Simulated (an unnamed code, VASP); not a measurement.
# MoS2: VASP beside the unnamed code, part 2 of 2

Wanted: the spread between two codes on one cell, functional and k mesh. The cell is taken from a series of runs on this material, whose earlier steps may have relaxed, scaled, displaced or heated it; both programs get it as it stands.

VASP 6.6.1 and the unnamed code.

So far: The starting structure; VASP: single point, HSE06, spin-orbit coupling.

**3. The unnamed code: single point, HSE06, spin-orbit coupling**

Level of this step: the unnamed code beside VASP: Kohn-Sham DFT, plane waves, HSE06, spin-orbit coupling (unnamed code).

The unnamed code runs on its PAW fully relativistic soft_1 files.

The same cell, functional, mesh and smearing now go to the unnamed code, which takes its cutoff from its data sets.

File input.yaml:

```yaml
crystal:
  lattice:
    - [3.169, 0.0, 0.0]
    - [-1.5845, 2.7444345046, 0.0]
    - [0.0, 0.0, 12.324]
  atoms:
    - { symbol: Mo, position: [0.3333333333, 0.6666666667, 0.25] }
    - { symbol: Mo, position: [0.6666666667, 0.3333333333, 0.75] }
    - { symbol: S, position: [0.3333333333, 0.6666666667, 0.623] }
    - { symbol: S, position: [0.6666666667, 0.3333333333, 0.123] }
    - { symbol: S, position: [0.3333333333, 0.6666666667, 0.877] }
    - { symbol: S, position: [0.6666666667, 0.3333333333, 0.377] }
kpoints:
  mp_grid: { grid: [6, 6, 2] }
  band_path:
    path:
      - [0.0, 0.0, 0.0]
      - [0.5, 0.0, 0.0]
      - [0.33333333, 0.33333333, 0.0]
      - [0.0, 0.0, 0.5]
      - [0.5, 0.0, 0.5]
      - [0.33333333, 0.33333333, 0.5]
      - [0.1666666667, 0.1666666667, 0.0]
    npoints: 1
hamiltonian:
  xc: hse06
  pseudopotentials: { kind: paw_fr, paw: { folder: soft_1 } }
scf:
  occupations: { method: fermi_dirac, width: 0.02 }
  n_extra_bands: 12
magnetization:
  noncollinear: true
  spin_orbit: true
output:
  eigenvalues: true
```

On the command line:

```console
dft run input.yaml --threads 4 --pin off --max-ram 138240MiB --backend cuda --events-out ev --progress --plain --runs-dir out --devices 1 --max-vram 26GiB
```

Numbers of over 12 decimals in the logs are rounded to 6 here.

The log of the run:

```text
scf.n_extra_bands = 12 over 52 filled bands (N_el = 52.0): the run solves 64 bands
GPUs: using 1 of 1 available (devices: 1).
Engine: dft, x86_64-unknown-linux-gnu
Pseudopotentials: kind: paw_fr
Pseudopotential: Mo, paw, valence charge 14, recommended cutoff 420 eV (normal), soft_1/Mo.paw
Pseudopotential: S, paw, valence charge 6, recommended cutoff 420 eV (normal), soft_1/S.paw
Functional definition: HSE06
  parameter a = 0.25
  parameter omega = 0.11/bohr
  exchange = pbe_x - a*pbe_x_sr(omega) + a*exact_x_sr(omega)
  correlation = pbe_c
non-collinear run that drives no moment, with spin-orbit: no starting moment large enough to seed its density (crystal.atoms[].spin), no starting occupations that ask for one, no magnetisation constraint and no magnetic field, so the semilocal B_xc is pinned to zero
device memory: the entry about to start is reckoned to put 5.5 GiB on a device that reports 51.8 GiB free (of which the cap on the GPU budget leaves the run 26.0 GiB)
GPU FFT provider: cuFFT
GPU libraries: cuBLAS 13.8.2, cuFFT 12.4.0, cuSOLVER 12.3.4
Crystal: 6 atoms, lattice volume = 107.183 Å³
Basis set: ecut = 420 eV, 2081 PW (Γ)
Bands: 64, of which v1, the nominal top of the filled ones, is band 52 counted from 1 (51 counted from 0)
Symmetry: 24 space group operations + 24 with time reversal
Magnetic group: BNS 194.264 (UNI 1494), of the structure as read, at distance tolerance 4.8e-5 Å
k-points: 14 of 72
Projection manifold: j_resolved (fully-relativistic pseudo-atomic orbitals)
Non-local potential: Mo, projectors of the file, resolved by j, l = 0: 3, l = 1: 4, l = 2: 4, l = 3: 2
Non-local potential: S, projectors of the file, resolved by j, l = 0: 2, l = 1: 4, l = 2: 2
PAW form: soft (Blöchl's): semilocal exchange-correlation on the pseudo side does not see the compensation charge
PAW frozen core: Mo, regenerated for the run's functional, and the local potential with it (the file was generated under x = pbe(κ = 0.804, μ = 0.219515), c = pbe(β = 0.066725))
PAW frozen core: S, regenerated for the run's functional, and the local potential with it (the file was generated under x = pbe(κ = 0.804, μ = 0.219515), c = pbe(β = 0.066725))
PAW one-centre angular grid: Mo, 590 points (default); XC on 96 Gauss nodes
PAW one-centre angular grid: S, 110 points (default); XC on 64 Gauss nodes
Initial density: superposition of atomic densities (chi_scale 0.1, normalization cell, long waves kept (reshape's long-wave potential 0.07 eV rms))
Initial wavefunctions: pseudopotential atomic-orbital guess
GPU buffer pool allocated for 51840 grid points (all kernels)
GPU transforms: local potential and band sums: pruned to the plane-wave sphere, on 24×24×90
Functional: x = pbe(κ = 0.804, μ = 0.219515), c = pbe(β = 0.066725), warm-up for x = pbe(κ = 0.804, μ = 0.219515) + 0.25 (exact − pbe) at short range (hse, ω = 0.207870 Å⁻¹), c = pbe(β = 0.066725); HSE06 as pw.x's `hse` composes it (authors' and Libxc's form: `xc: wpbeh`)
SCF iter   1: F=—  HF=-13529.434642 eV  |F-HF|=—  |Δ(HF+E_count)|=         —  Δρ=6.12e-2  dr2=5.01e0  dr2_m=0.00e0 (ungated)  ethr=1.00e-1  |M|=0.00e0 ∫|m|=0.00e0 μB  |m|>n=0.0e0 m-floor=0.0e0 τ_xc=0.0e0  β_m=0.30  ⟨swp⟩=3.8  Hψ=3281  notcnv=0
preconditioner: auto → none  [insulator: Δε(μ)=0.759 eV  Ē_g=8.180 eV  σ=0.020 eV  W_gap=1.00  n_scr=26 (ndim 8)  ℏωp=21.5 eV  f_vac=0.001  D(μ)=0.00/eV (n_scr^D=0)]
SCF iter   2: F=—  HF=-13528.162446 eV  |F-HF|=—  |Δ(HF+E_count)|=    1.27e0  Δρ=2.70e-2  dr2=1.01e0  dr2_m=0.00e0 (ungated)  ethr=9.63e-3  |M|=0.00e0 ∫|m|=0.00e0 μB  |m|>n=0.0e0 m-floor=0.0e0 τ_xc=0.0e0  β_m=0.36  ⟨swp⟩=3.1  Hψ=2208  notcnv=0
SCF iter   3: F=—  HF=-13528.118029 eV  |F-HF|=—  |Δ(HF+E_count)|=   4.44e-2  Δρ=2.31e-2  dr2=1.11e0  dr2_m=0.00e0 (ungated)  ethr=1.95e-3  |M|=0.00e0 ∫|m|=0.00e0 μB  |m|>n=0.0e0 m-floor=0.0e0 τ_xc=0.0e0  β_m=0.29  ⟨swp⟩=4.4  Hψ=2421  notcnv=0  defer=4
iter 4 solved again at ethr=1.42e-4 eV; its pass at ethr=1.95e-3 eV (dr2=7.37e-2 eV) is discarded
SCF iter   4: F=—  HF=-13527.974808 eV  |F-HF|=—  |Δ(HF+E_count)|=   1.43e-1  Δρ=1.21e-2  dr2=7.54e-2  dr2_m=0.00e0 (ungated)  ethr=1.42e-4  |M|=0.00e0 ∫|m|=0.00e0 μB  |m|>n=0.0e0 m-floor=0.0e0 τ_xc=0.0e0  β_m=0.54  ⟨swp⟩=2.9  Hψ=3955  notcnv=0
SCF iter   5: F=—  HF=-13527.967593 eV  |F-HF|=—  |Δ(HF+E_count)|=   7.21e-3  Δρ=2.35e-3  dr2=6.94e-3  dr2_m=0.00e0 (ungated)  ethr=1.42e-4  |M|=0.00e0 ∫|m|=0.00e0 μB  |m|>n=0.0e0 m-floor=0.0e0 τ_xc=0.0e0  β_m=0.48  ⟨swp⟩=3.1  Hψ=1944  notcnv=0
SCF iter   6: F=—  HF=-13527.966012 eV  |F-HF|=—  |Δ(HF+E_count)|=   1.58e-3  Δρ=1.06e-3  dr2=1.13e-3  dr2_m=0.00e0 (ungated)  ethr=1.33e-5  |M|=0.00e0 ∫|m|=0.00e0 μB  |m|>n=0.0e0 m-floor=0.0e0 τ_xc=0.0e0  β_m=0.74  ⟨swp⟩=3.1  Hψ=2178  notcnv=0  defer=2
[...]
SCF iter   2: F=—  HF=-13529.446544 eV  |F-HF|=—  |Δ(HF+E_count)|=   5.51e-2  Δρ=2.91e-3  dr2=1.34e-2  dr2_m=0.00e0 (ungated)  ethr=5.89e-7  |M|=0.00e0 ∫|m|=0.00e0 μB  |m|>n=0.0e0 m-floor=0.0e0 τ_xc=0.0e0  β_m=0.47  ⟨swp⟩=5.9  Hψ=4114  notcnv=0
SCF iter   3: F=—  HF=-13529.459375 eV  |F-HF|=—  |Δ(HF+E_count)|=   1.28e-2  Δρ=1.01e-3  dr2=9.71e-4  dr2_m=0.00e0 (ungated)  ethr=5.89e-7  |M|=0.00e0 ∫|m|=0.00e0 μB  |m|>n=0.0e0 m-floor=0.0e0 τ_xc=0.0e0  β_m=0.47  ⟨swp⟩=5.1  Hψ=3601  notcnv=0
SCF iter   4: F=—  HF=-13529.459064 eV  |F-HF|=—  |Δ(HF+E_count)|=   3.11e-4  Δρ=2.51e-4  dr2=1.91e-4  dr2_m=0.00e0 (ungated)  ethr=5.89e-7  |M|=0.00e0 ∫|m|=0.00e0 μB  |m|>n=0.0e0 m-floor=0.0e0 τ_xc=0.0e0  β_m=0.66  ⟨swp⟩=3.0  Hψ=2296  notcnv=0
SCF iter   5: F=—  HF=-13529.459841 eV  |F-HF|=—  |Δ(HF+E_count)|=   7.77e-4  Δρ=2.35e-4  dr2=6.90e-5  dr2_m=0.00e0 (ungated)  ethr=1.88e-7  |M|=0.00e0 ∫|m|=0.00e0 μB  |m|>n=0.0e0 m-floor=0.0e0 τ_xc=0.0e0  β_m=0.66  ⟨swp⟩=4.4  Hψ=2533  notcnv=0
SCF iter   6: F=—  HF=-13529.459827 eV  |F-HF|=—  |Δ(HF+E_count)|=   1.46e-5  Δρ=8.75e-5  dr2=2.75e-5  dr2_m=0.00e0 (ungated)  ethr=1.26e-7  |M|=0.00e0 ∫|m|=0.00e0 μB  |m|>n=0.0e0 m-floor=0.0e0 τ_xc=0.0e0  β_m=0.71  ⟨swp⟩=3.5  Hψ=2014  notcnv=0
SCF iter   7: F=-13529.459821 eV  HF=-13529.459823 eV  |F-HF|=2.34e-6  |Δ(HF+E_count)|=   3.93e-6  Δρ=2.74e-5  dr2=6.04e-6  dr2_m=0.00e0 (ungated)  ethr=4.60e-8  |M|=0.00e0 ∫|m|=0.00e0 μB  |m|>n=0.0e0 m-floor=0.0e0 τ_xc=0.0e0  ⟨swp⟩=2.8  Hψ=1675  notcnv=0
SCF 2 stopped early in 7 iterations: F = -13529.459821 eV  dr2 = 6.04e-6
hybrid outer 1: dexx = +2.091e-2 eV, tail = 3.65e-5 eV
GPU FFT provider: cuFFT
GPU libraries: cuBLAS 13.8.2, cuFFT 12.4.0, cuSOLVER 12.3.4
Projection manifold: j_resolved (fully-relativistic pseudo-atomic orbitals)
GPU buffer pool allocated for 51840 grid points (all kernels)
GPU transforms: local potential and band sums: pruned to the plane-wave sphere, on 24×24×90
Exchange kernel: α = 0.2500, screened, ω = 0.2079 Å⁻¹, Wigner–Seitz truncation, v(0) = 1044.3486 eV·Å³, q-mesh 6×6×2, nearest image of the exchange supercell L = 19.01 Å, pair-density grid 20×20×90, without the augmentation charges, whose exchange is taken in its separable form by FFT convolution over the k-point mesh (Mo's pseudopotential file has no solved pseudo-atom that serves an estimate to size it by: one that folds nothing), smooth part of the exact exchange by density-matrix convolution in up to 5.58 GiB of GPU memory as planned if the GPU has room (build and FFT work areas not counted)
Frozen-core exchange: fock
SCF iter   1: F=—  HF=-13529.459808 eV  |F-HF|=—  |Δ(HF+E_count)|=         —  Δρ=9.26e-5  dr2=1.69e-5  dr2_m=0.00e0 (ungated)  ethr=3.51e-7  |M|=0.00e0 ∫|m|=0.00e0 μB  |m|>n=0.0e0 m-floor=0.0e0 τ_xc=0.0e0  β_m=0.30  ⟨swp⟩=4.2  Hψ=2254  notcnv=0
preconditioner: auto → none  [insulator: Δε(μ)=1.437 eV  Ē_g=9.106 eV  σ=0.020 eV  W_gap=1.00  n_scr=26 (ndim 8)  ℏωp=21.5 eV  f_vac=0.015  D(μ)=0.00/eV (n_scr^D=0)]
iter 2 solved again at ethr=4.27e-10 eV; its pass at ethr=3.16e-8 eV (dr2=2.22e-7 eV) is discarded
SCF iter   2: F=—  HF=-13529.459805 eV  |F-HF|=—  |Δ(HF+E_count)|=   2.70e-6  Δρ=2.12e-5  dr2=6.09e-7  dr2_m=0.00e0 (ungated)  ethr=4.27e-10  |M|=0.00e0 ∫|m|=0.00e0 μB  |m|>n=0.0e0 m-floor=0.0e0 τ_xc=0.0e0  β_m=0.63  ⟨swp⟩=3.4  Hψ=3826  notcnv=0
SCF iter   3: F=—  HF=-13529.459809 eV  |F-HF|=—  |Δ(HF+E_count)|=   3.30e-6  Δρ=1.72e-5  dr2=2.63e-7  dr2_m=0.00e0 (ungated)  ethr=3.93e-10  |M|=0.00e0 ∫|m|=0.00e0 μB  |m|>n=0.0e0 m-floor=0.0e0 τ_xc=0.0e0  β_m=0.63  ⟨swp⟩=5.1  Hψ=2718  notcnv=0
SCF iter   4: F=-13529.459809 eV  HF=-13529.459809 eV  |F-HF|=7.57e-10  |Δ(HF+E_count)|=   6.08e-8  Δρ=1.98e-6  dr2=5.67e-8  dr2_m=0.00e0 (ungated)  ethr=3.93e-10  |M|=0.00e0 ∫|m|=0.00e0 μB  |m|>n=0.0e0 m-floor=0.0e0 τ_xc=0.0e0  ⟨swp⟩=3.0  Hψ=1819  notcnv=0
SCF 3 converged in 4 iterations: F = -13529.459809 eV  dr2 = 5.67e-8
hybrid outer 2: dexx = +4.546e-6 eV, tail = 1.28e-7 eV, Δε = 2.82e-3 eV (about 1.64e-4 eV left of the loop's levels)
device memory: the entry about to start is reckoned to put 1.5 GiB on a device that reports 50.3 GiB free (of which the cap on the GPU budget leaves the run 26.0 GiB)
NSCF: frozen V_eff on 7 k-points
hybrid SCF converged: 2 outer / 11 inner (+7 warm-up), last move |dexx| = 4.55e-6 eV, tail = 1.28e-7 eV
Magnetization: |M| = 0.0000 μB,  M = (+0.0000, +0.0000, +0.0000) μB
Absolute magnetization: 0.0000 μB (∫|m|)
  site 0: m = (+0.0000, +0.0000, +0.0000) μB, |m| = 0.0000 μB  (R = 0.99 Å)
  site 1: m = (+0.0000, +0.0000, +0.0000) μB, |m| = 0.0000 μB  (R = 0.99 Å)
  site 2: m = (+0.0000, +0.0000, +0.0000) μB, |m| = 0.0000 μB  (R = 0.99 Å)
  site 3: m = (+0.0000, +0.0000, +0.0000) μB, |m| = 0.0000 μB  (R = 0.99 Å)
  site 4: m = (+0.0000, +0.0000, +0.0000) μB, |m| = 0.0000 μB  (R = 0.99 Å)
  site 5: m = (+0.0000, +0.0000, +0.0000) μB, |m| = 0.0000 μB  (R = 0.99 Å)
Free energy (F): -13529.459809 eV
Frozen-core exchange: fock
Harris-Foulkes:  -13529.459809 eV  (|F-HF|=7.57e-10)
Internal energy: -13529.459809 eV  (E = F + TS)
E sigma→0 (E₀):  -13529.459809 eV
Fermi energy:    11.223989 eV
--- Per-component energies (eV) ---
  E_band       = -403.774822
  E_kinetic    = 1264.083462
  E_local      = -3896.105342  (includes V_loc(G=0)·N_el)
  E_nonlocal   = 428.023895
  E_hartree    = 1503.787552
  E_xc         = -569.529675
  E_vxc        = -616.331672  (∫ρ·V_xc dr)
  E_exx        = -128.756374  (= α·E_x^exact, valence–valence)
  E_paw        = -8868.506949  (= ΣΔE_a)
  E_vpaw       = -333.506591  (= ΣTr[D̂ρ^β])
  E_aug_tail   = 0.000090  (compensation charges beyond the density's cutoff)
  E_ewald      = -3261.216446
  E_core_change = -1.240022  (= ΣΔE_core)
  E_smearing   = -0.000000  (= −TS)
  E_closure    = -0.000000  (closes the sum)
  Σ components = -13529.459809   (vs F -13529.459809, Δ=1.82e-12)
--- Band table (eV; the first three rows and the last of 14) ---
  k-point 0: bands = [... 48 lower, 9.2767, 9.2767, 10.5235, 10.5235, 13.2906, 13.2906, 13.3228, 13.3228, ... 8 higher]
  k-point 1: bands = [... 48 lower, 10.2141, 10.2141, 10.2141, 10.2141, 13.2974, 13.2974, 13.2974, 13.2974, ... 8 higher]
  k-point 2: bands = [... 48 lower, 9.2085, 9.2085, 9.6780, 9.6780, 12.6380, 12.6380, 13.0197, 13.0197, ... 8 higher]
  k-point 13: bands = [... 48 lower, 9.7317, 9.7317, 9.9176, 9.9176, 12.0239, 12.0239, 12.0407, 12.0407, ... 8 higher]
```

Wall time 44 s (1 × NVIDIA H100 80GB HBM3 (shared by up to 3 runs) with 4 threads of AMD EPYC 7R13 (Zen 3), shared host); peak memory 2.1 GiB.

**4. Differences**

Known differences besides the potentials themselves: spin-orbit coupling enters by fully relativistic files in the unnamed code and inside the spheres in VASP; exact exchange at q = 0 is treated differently, which shows on coarse meshes; VASP keeps PBE cores, the unnamed code makes them for the functional; the cutoff is 420 eV in the unnamed code and 400 eV in VASP; VASP takes a coarser grid for exact exchange (PRECFOCK = Fast). Total energies have different zeros and are not compared.

Compared:

| quantity | unnamed code | VASP | difference |
| --- | --- | --- | --- |
| gap on the k mesh (eV) | 1.438 | 1.448 | -0.011 |

A gap on the mesh is an upper bound, since the band edges may lie between its points.

**5. Outcome**

- difference in gap on the k mesh (single point, HSE06, spin-orbit coupling): -0.011 eV

What this shows: The difference in gap on the k mesh is -0.011 eV (single point, HSE06, spin-orbit coupling), within the 0.08 eV picked in this series as the mark of a large difference. How closely two codes agree says nothing of how well the functional describes the real material.

[Lines on the potential files, build, host, timing and source positions are cut from VASP's logs without a mark.]

[Logs are printed without paths, hosts, clocks, repeated set-up lines and the standing remarks that a program may print on its own settings, such as how far it seeks lower states.]

[Hosts, paths, dates, database ids (printed as entryN), source tags and the programs' standing remarks are cut or masked in the printed files.]

[VASP runs that did not converge can be left out without a line of their own.]
